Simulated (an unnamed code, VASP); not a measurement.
## Two plane-wave programs on Mg3Ti

The input INCAR:

```
PREC = Accurate
ENCUT = 520
EDIFF = 1E-7
ISMEAR = -1
SIGMA = 0.05
LREAL = F
LASPH = T
NELM = 60
ALGO = Normal
ISIF = 2
LWAVE = F
LCHARG = F
GGA = PE
NBANDS = 17
```

File KPOINTS:

```
Automatic mesh
0
Gamma
  9 5 5
```

File POSCAR:

```
Mg3Ti
1.0
    3.0047863482      0.0000000000      0.0000000000
    0.0000000000      4.9464925453      0.0000000000
    0.0000000000      0.0000000000      5.3628783555
Ti Mg
1 3
Direct
    0.5000000000      0.0000000000      0.1672950000
    0.5000000000      0.5000000000      0.8459570000
    0.0000000000      0.5000000000      0.3230030000
    0.0000000000      0.0000000000      0.6637450000
```

File input.yaml:

```yaml
crystal:
  lattice:
    - [3.0047863482, 0.0, 0.0]
    - [0.0, 4.9464925453, 0.0]
    - [0.0, 0.0, 5.3628783555]
  atoms:
    - { symbol: Ti, position: [0.5, 0.0, 0.167295] }
    - { symbol: Mg, position: [0.5, 0.5, 0.845957] }
    - { symbol: Mg, position: [0.0, 0.5, 0.323003] }
    - { symbol: Mg, position: [0.0, 0.0, 0.663745] }
hamiltonian:
  xc: pbe
  pseudopotentials: { kind: paw }
kpoints:
  mp_grid: { grid: [9, 5, 5] }
scf:
  occupations: { method: fermi_dirac, width: 0.05 }
output:
  forces: true
  stress: true
  eigenvalues: true
```

Change from the starting cell: volume scaled by 0.94.

Alike in both runs: task single point; functional PBE; k mesh 9 × 5 × 5; occupations fermi-dirac, width 0.05 eV; no spin polarisation.

```csv
,VASP,unnamed code
version,VASP 6.6.1,unnamed code
potentials or method,"VASP PAW PBE potentials, release 64 (Ti_sv, Mg)",unnamed-code PAW
plane-wave cutoff (eV),520,420
valence electrons in the cell,18,42
```

|  | VASP | unnamed code | unnamed code less VASP |
| --- | --- | --- | --- |
| gap on the k mesh at the Fermi level (eV) | none | none | - |
| pressure (GPa) | 2.9 | 3.0 | +0.09 |
| largest component of the traceless stress (GPa) | 0.86 | 0.86 | -0.003 |
| rms of the force components (eV/Å) | 0.035 | 0.034 | -0.0005 |

Atom by atom the forces differ by 0.001 eV/Å (rms over components). A gap of «none» marks a metal or a gap that the smearing closes. The two sets of potentials don't hold the same shells in valence.

Time and hardware:

|  | VASP | unnamed code |
| --- | --- | --- |
| wall time | not given | 11 s |
| run on | 1 core | 2 threads |
| processor | Intel Xeon Platinum 8488C (Sapphire Rapids) | Intel Xeon at 2.5 GHz (Skylake/Cascade Lake) |
| launch command | `mpirun -np 1 vasp_std > vasp.out` | `dft run input.yaml --threads 2 --pin off --max-ram 5120MiB --backend cpu --events-out ev --progress --plain --runs-dir out` |

Each time is that of a single run on a host shared with other jobs, which can slow it. A time includes anything else that the run computed. The unnamed code was a development build. These times show the scale of the cost.
